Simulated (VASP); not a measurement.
# CsCaF3 (Pm-3m) in VASP: further runs

The runs below take CsCaF3 through band structure, equation of state, with LDA, r2SCAN, TB-mBJ.

All numbers are computed with VASP 6.6.1; they aren't measurements. Logs are shortened: lines on timing, memory, paths and dates and some standing lists are left out, and cuts for length are marked.

## Step 1: The crystal as given

It takes space group Pm-3m (No. 221, cubic). The conventional cell has a = 4.521 Å, b = 4.521 Å, c = 4.521 Å, α = 90.00°, β = 90.00°, γ = 90.00°. Around Cs (site symmetry m-3m) lie 12 F at 3.20 Å. Around Ca (site symmetry m-3m) lie 6 F at 2.26 Å. F (site symmetry 4/mmm) has 2 Ca at 2.26 Å as nearest neighbours.

The cell comes from a database or a generator and needn't be the stable form of this composition.

## Step 2: Band structure, LDA, spin-orbit coupling, no magnetisation

POSCAR reads:

```
CsCaF3
1.0
    4.5205310300      0.0000000000      0.0000000000
    0.0000000000      4.5205310300      0.0000000000
    0.0000000000      0.0000000000      4.5205310300
Cs Ca F
1 1 3
Direct
    0.0000000000      0.0000000000      0.0000000000
    0.5000000000      0.5000000000      0.5000000000
    0.5000000000      0.5000000000      0.0000000000
    0.5000000000      0.0000000000      0.5000000000
    0.0000000000      0.5000000000      0.5000000000
```

INCAR.step1 reads:

```
ALGO = Normal
EDIFF = 1E-6
ENCUT = 520
GGA_COMPAT = False
ISIF = 2
ISMEAR = 0
KPAR = 4
LASPH = True
LCHARG = True
LNONCOLLINEAR = True
LORBIT = 11
LREAL = False
LSORBIT = True
LWAVE = False
MAGMOM = 0 0 0 0 0 0 0 0 0 0 0 0 0 0 0
NELM = 80
PREC = Accurate
SIGMA = 0.02
```

KPOINTS.step1 reads:

```
k-points
0
Gamma
  4 4 4
```

INCAR.step2 reads:

```
ALGO = Normal
EDIFF = 1E-6
ENCUT = 520
GGA_COMPAT = False
ICHARG = 11
ISIF = 2
ISMEAR = 0
KPAR = 4
LASPH = True
LCHARG = False
LNONCOLLINEAR = True
LORBIT = 11
LREAL = False
LSORBIT = True
LWAVE = False
MAGMOM = 0 0 0 0 0 0 0 0 0 0 0 0 0 0 0
NELM = 80
PREC = Accurate
SIGMA = 0.05
```

KPOINTS.step2 reads:

```
path GXMGRX,MR
20
line-mode
reciprocal
 0.0000000000  0.0000000000  0.0000000000  G
 0.0000000000  0.5000000000  0.0000000000  X

 0.0000000000  0.5000000000  0.0000000000  X
 0.5000000000  0.5000000000  0.0000000000  M

 0.5000000000  0.5000000000  0.0000000000  M
 0.0000000000  0.0000000000  0.0000000000  G

 0.0000000000  0.0000000000  0.0000000000  G
 0.5000000000  0.5000000000  0.5000000000  R

 0.5000000000  0.5000000000  0.5000000000  R
 0.0000000000  0.5000000000  0.0000000000  X

 0.5000000000  0.5000000000  0.0000000000  M
 0.5000000000  0.5000000000  0.5000000000  R
```

Potentials or basis: VASP PAW LDA potentials, release 64 (Cs_sv, Ca_sv, F).

Started as:

```
$ cat potpaw_LDA.64/Cs_sv/POTCAR potpaw_LDA.64/Ca_sv/POTCAR potpaw_LDA.64/F/POTCAR > POTCAR
$ cp INCAR.step1 INCAR
$ cp KPOINTS.step1 KPOINTS
$ mpirun -np 4 vasp_ncl > vasp.out
$ cp INCAR.step2 INCAR
$ cp KPOINTS.step2 KPOINTS
$ mpirun -np 4 vasp_ncl > vasp.out
```

OUTCAR:

```text
EDIFF = 1E-6
   ENCUT = 520
   ICHARG = 11
   ISIF = 2
   ISMEAR = 0
   LASPH = True
   LNONCOLLINEAR = True
   LORBIT = 11
   LREAL = False
   LSORBIT = True
   NELM = 80
   PREC = Accurate

 ion  position               nearest neighbor table
   1  0.000  0.000  0.000-
   2  0.500  0.500  0.500-   3 2.26   4 2.26   5 2.26   3 2.26   4 2.26   5 2.26
   3  0.500  0.500  0.000-   2 2.26   2 2.26
   4  0.500  0.000  0.500-   2 2.26   2 2.26
   5  0.000  0.500  0.500-   2 2.26   2 2.26

  LATTYP: Found a simple cubic cell.
 ALAT       =     4.5205310300

  Lattice vectors:

 A1 = (   4.5205310300,   0.0000000000,   0.0000000000)
 A2 = (   0.0000000000,   4.5205310300,   0.0000000000)
 A3 = (   0.0000000000,   0.0000000000,   4.5205310300)

Analysis of symmetry for initial positions (statically):
=====================================================================
 Subroutine PRICEL returns:
 Original cell was already a primitive cell.

 Routine SETGRP: Setting up the symmetry group for a
 simple cubic supercell.

 Subroutine GETGRP returns: Found 48 space group operations
 (whereof 48 operations were pure point group operations)
 out of a pool of 48 trial point group operations.

The static configuration has the point symmetry O_h .

Analysis of symmetry for dynamics (positions and initial velocities):
=====================================================================
 Subroutine PRICEL returns:
 Original cell was already a primitive cell.

 Routine SETGRP: Setting up the symmetry group for a
 simple cubic supercell.

 Subroutine GETGRP returns: Found 48 space group operations
 (whereof 48 operations were pure point group operations)
 out of a pool of 48 trial point group operations.

The dynamic configuration has the point symmetry O_h .

Analysis of structural, dynamic, and magnetic symmetry:
=====================================================================
 Subroutine PRICEL returns:
 Original cell was already a primitive cell.

 Routine SETGRP: Setting up the symmetry group for a
 simple cubic supercell.

 Subroutine GETGRP returns: Found 48 space group operations
 (whereof 48 operations were pure point group operations)
 out of a pool of 48 trial point group operations.

The overall configuration has the point symmetry O_h .

 Subroutine INISYM returns: Found 48 space group operations
 (whereof 48 operations are pure point group operations),
 and found     1 'primitive' translations

----------------------------------------------------------------------------------------

                                     Primitive cell

  volume of cell :      92.3780

  direct lattice vectors                    reciprocal lattice vectors
     4.520531030  0.000000000  0.000000000     0.221212949  0.000000000  0.000000000
     0.000000000  4.520531030  0.000000000     0.000000000  0.221212949  0.000000000
     0.000000000  0.000000000  4.520531030     0.000000000  0.000000000  0.221212949

  length of vectors
     4.520531030  4.520531030  4.520531030     0.221212949  0.221212949  0.221212949

  position of ions in fractional coordinates (direct lattice)
     0.000000000  0.000000000  0.000000000
     0.500000000  0.500000000  0.500000000
     0.500000000  0.500000000  0.000000000
     0.500000000  0.000000000  0.500000000
     0.000000000  0.500000000  0.500000000

  ion indices of the primitive-cell ions
   primitive index   ion index
                 1           1
                 2           2
                 3           3
                 4           4
                 5           5

[... 78 lines left out ...]
   IALGO  =     38    algorithm
   IMIX   =      4    mixing-type and parameters
     AMIX     =   0.40;   BMIX     =  1.00
     AMIX_MAG =   1.60;   BMIX_MAG =  1.00
  volume/ion in A,a.u.               =      18.48       124.68
  Fermi-wavevector in a.u.,A,eV,Ry     =   1.238527  2.340476 20.870635  1.533948
  Thomas-Fermi vector in A             =   2.373048
   LORBIT       =     11    0 simple, 1 ext, 2 COOP (PROOUT), +10 PAW based schemes
   GGA     = CA    functional components
   LHFCALC =     F    Hartree Fock is set to
   AEXX    =    0.0000 exact exchange contribution
   IVDW    =     0    specifies the selected vdW correction
   LEPSILON=     F    determine dielectric tensor
   LRPA    =     F    only Hartree local field effects (RPA)
 Gauss-broadening in eV      SIGMA  =   0.05
  energy-cutoff  :      520.00
  volume of cell :       92.38
 maximum number of plane-waves:      5034
 NGX is ok and might be reduce to    36

 number of electron      40.0000029 magnetization      -0.0000000      0.0000000      0.0000000

 Free energy of the ion-electron system (eV)
  ---------------------------------------------------
  ext. energy  EPLUGINS =         0.00000000
  ---------------------------------------------------
  free energy    TOTEN  =       -27.73887344 eV

  energy without entropy =      -27.73887344  energy(sigma->0) =      -27.73887344

 E-fermi :  -1.6305     XC(G=0):  -9.6658

 val. band max:       -1.9833375377   @ k =   0.0000   0.0000   0.0000
 cond. band min:       4.7857077288   @ k =   0.0000   0.0000   0.0000
 fundamental gap:      6.7690452665
 Fermi energy:        -1.6304976220

 k-point     1 :       0.0000    0.0000    0.0000
  band No.  band energies     occupation
      1     -37.0990      1.00000
      2     -37.0990      1.00000
      3     -20.8611      1.00000
      4     -20.8611      1.00000
      5     -20.6299      1.00000
      6     -20.6299      1.00000
[... 1213 lines left out ...]
     47       7.3959      0.00000
     48       7.4184      0.00000

 [... further k-points ...]

------------------------ aborting loop because EDIFF is reached ----------------------------------------

  FORCE on cell =-STRESS in cart. coord.  units (eV):
  Direction    XX          YY          ZZ          XY          YZ          ZX
  --------------------------------------------------------------------------------------
  -------------------------------------------------------------------------------------
  Total        0.6301821      0.6301821      0.6301821     -0.0000000      0.0000000      0.0000000
  in kB       10.9297016     10.9297016     10.9297016     -0.0000000      0.0000000      0.0000000
  external PRESSURE =      10.9297016 kB  Pullay stress =       0.0000000 kB

 VOLUME and BASIS-vectors are now :
 -----------------------------------------------------------------------------
  energy-cutoff  :      520.00
  volume of cell :       92.38
      direct lattice vectors                 reciprocal lattice vectors
     4.520531030  0.000000000  0.000000000     0.221212949  0.000000000  0.000000000
     0.000000000  4.520531030  0.000000000     0.000000000  0.221212949  0.000000000
     0.000000000  0.000000000  4.520531030     0.000000000  0.000000000  0.221212949

 POSITION                                       TOTAL-FORCE (eV/Angst)
 -----------------------------------------------------------------------------------
      0.00000      0.00000      0.00000         0.000000      0.000000      0.000000
      2.26027      2.26027      2.26027         0.000000      0.000000      0.000000
      2.26027      2.26027      0.00000         0.000000      0.000000      0.000000
      2.26027      0.00000      2.26027         0.000000      0.000000      0.000000
      0.00000      2.26027      2.26027         0.000000      0.000000      0.000000
 -----------------------------------------------------------------------------------
    total drift:                                0.000000      0.000000      0.000000

  FREE ENERGIE OF THE ION-ELECTRON SYSTEM (eV)
  ---------------------------------------------------
  free  energy   TOTEN  =       -27.7388734447 eV

  energy  without entropy=      -27.7388734447  energy(sigma->0) =      -27.73887344

 Spin-Orbit-Coupling matrix elements

 Ion:    1  E_soc:     -0.2930520
 l=   1
     0.0000000    -0.0488263    -0.0488263
    -0.0488263     0.0000000    -0.0488263
    -0.0488263    -0.0488263     0.0000000
 l=   2
     0.0000000    -0.0000037     0.0000000    -0.0000037    -0.0000120
    -0.0000037     0.0000000    -0.0000090    -0.0000037    -0.0000030
     0.0000000    -0.0000090     0.0000000    -0.0000090     0.0000000
    -0.0000037    -0.0000037    -0.0000090     0.0000000    -0.0000030
    -0.0000120    -0.0000030     0.0000000    -0.0000030     0.0000000
 l=   3
     0.0000000     0.0000000     0.0000000     0.0000000     0.0000000     0.0000000     0.0000000
     0.0000000     0.0000000     0.0000000     0.0000000     0.0000000     0.0000000     0.0000000
     0.0000000     0.0000000     0.0000000     0.0000000     0.0000000     0.0000000     0.0000000
     0.0000000     0.0000000     0.0000000     0.0000000     0.0000000     0.0000000     0.0000000
[... 69 lines left out ...]
 l=   2
     0.0000000     0.0000000     0.0000000     0.0000000     0.0000000
     0.0000000     0.0000000     0.0000000     0.0000000     0.0000000
     0.0000000     0.0000000     0.0000000     0.0000000     0.0000000
     0.0000000     0.0000000     0.0000000     0.0000000     0.0000000
     0.0000000     0.0000000     0.0000000     0.0000000     0.0000000
 l=   3
     0.0000000     0.0000000     0.0000000     0.0000000     0.0000000     0.0000000     0.0000000
     0.0000000     0.0000000     0.0000000     0.0000000     0.0000000     0.0000000     0.0000000
     0.0000000     0.0000000     0.0000000     0.0000000     0.0000000     0.0000000     0.0000000
     0.0000000     0.0000000     0.0000000     0.0000000     0.0000000     0.0000000     0.0000000
     0.0000000     0.0000000     0.0000000     0.0000000     0.0000000     0.0000000     0.0000000
     0.0000000     0.0000000     0.0000000     0.0000000     0.0000000     0.0000000     0.0000000
     0.0000000     0.0000000     0.0000000     0.0000000     0.0000000     0.0000000     0.0000000

 total charge

# of ion       s       p       d       tot
------------------------------------------
    1        1.825   4.702   0.025   6.552
    2        2.027   5.873   0.255   8.154
    3        1.723   4.358   0.000   6.081
    4        1.723   4.358   0.000   6.081
    5        1.723   4.358   0.000   6.081
--------------------------------------------------
tot          9.020  23.647   0.280  32.948

 magnetization (x)

# of ion       s       p       d       tot
------------------------------------------
    1       -0.000   0.000   0.000  -0.000
    2       -0.000  -0.000  -0.000  -0.000
    3       -0.000  -0.000   0.000  -0.000
    4        0.000   0.000   0.000   0.000
    5        0.000   0.000   0.000   0.000
--------------------------------------------------
tot         -0.000  -0.000  -0.000  -0.000

 magnetization (y)

# of ion       s       p       d       tot
------------------------------------------
    1       -0.000  -0.000   0.000  -0.000
    2        0.000  -0.000   0.000   0.000
    3        0.000   0.000   0.000   0.000
    4       -0.000   0.000   0.000   0.000
    5       -0.000   0.000   0.000  -0.000
--------------------------------------------------
tot         -0.000   0.000   0.000  -0.000

 magnetization (z)

# of ion       s       p       d       tot
------------------------------------------
    1        0.000   0.000   0.000   0.000
    2       -0.000  -0.000  -0.000  -0.000
    3        0.000   0.000   0.000   0.000
    4       -0.000   0.000   0.000  -0.000
    5        0.000  -0.000   0.000   0.000
--------------------------------------------------
tot         -0.000   0.000  -0.000  -0.000
```

Run time: 1.8 min. Hardware: 4 MPI ranks of AMD EPYC 9R45 (Zen 5), shared host; peak memory 0.79 GiB.

Caveat: the log is that of the step along the path at fixed density, whose energy, stress, charges and moments have no meaning.

(Part 1 of 2 ends here.)
